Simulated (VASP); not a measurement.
Here is a VASP 6.6.1 calculation.

INCAR

```
SYSTEM = HfBe2
ALGO = Normal
EDIFF = 1E-6
EDIFFG = -0.01
ENCUT = 600
IBRION = 2
ISIF = 3
ISMEAR = 1
LASPH = .TRUE.
LCHARG = .FALSE.
LMIXTAU = .TRUE.
LREAL = .FALSE.
LWAVE = .FALSE.
METAGGA = R2SCAN
NELM = 100
NSW = 40
PREC = Accurate
SIGMA = 0.1
```

KPOINTS

```
k-points
0
G
  8 8 8
  0 0 0
```

The input POSCAR:

```
HfBe2
1.0
    3.7795013321      0.0000000000      0.0000000000
   -1.8897506660      3.2731441672      0.0000000000
    0.0000000000      0.0000000000      3.1699582000
Hf Be
1 2
Direct
    0.0000000000      0.0000000000      0.0000000000
    0.6666666667      0.3333333333      0.5000000000
    0.3333333333      0.6666666667      0.5000000000
```

Potentials or basis: VASP PAW PBE potentials, release 64 (Hf_pv, Be).

Run with:

```sh
$ cat potpaw_PBE.64/Hf_pv/POTCAR potpaw_PBE.64/Be/POTCAR > POTCAR
$ mpirun -np 1 vasp_std > vasp.out
```

Problem. Predict the relaxed cell.

Solution. a = 3.793 Å, b = 3.793 Å, c = 3.141 Å, α = 90.00°, β = 90.00°, γ = 120.00°.

Problem. Estimate the space group after relaxing (to 0.05 Å).

Solution. P6/mmm (No. 191).

Problem. Predict the relaxed volume.

Solution. 13.04 Å³/atom.

Final structure:
```xyz
3
Lattice="3.7926 0.0000 0.0000 -1.8963 3.2845 0.0000 0.0000 0.0000 3.1412" Properties=species:S:1:pos:R:3 pbc="T T T"
Hf    0.0000    0.0000    0.0000
Be    1.8963    1.0948    1.5706
Be    0.0000    2.1896    1.5706
```

Caveat: the PAW data sets were made with another functional, which shifts forces and pressure a little. The run has no spin-orbit coupling, so splittings on Hf are missing.

The r2SCAN cell relaxation behind this (3 atoms in its input) took 8.3 min on one MPI rank of AMD EPYC 7R43 (Zen 3). The host was shared, so the time is rough.
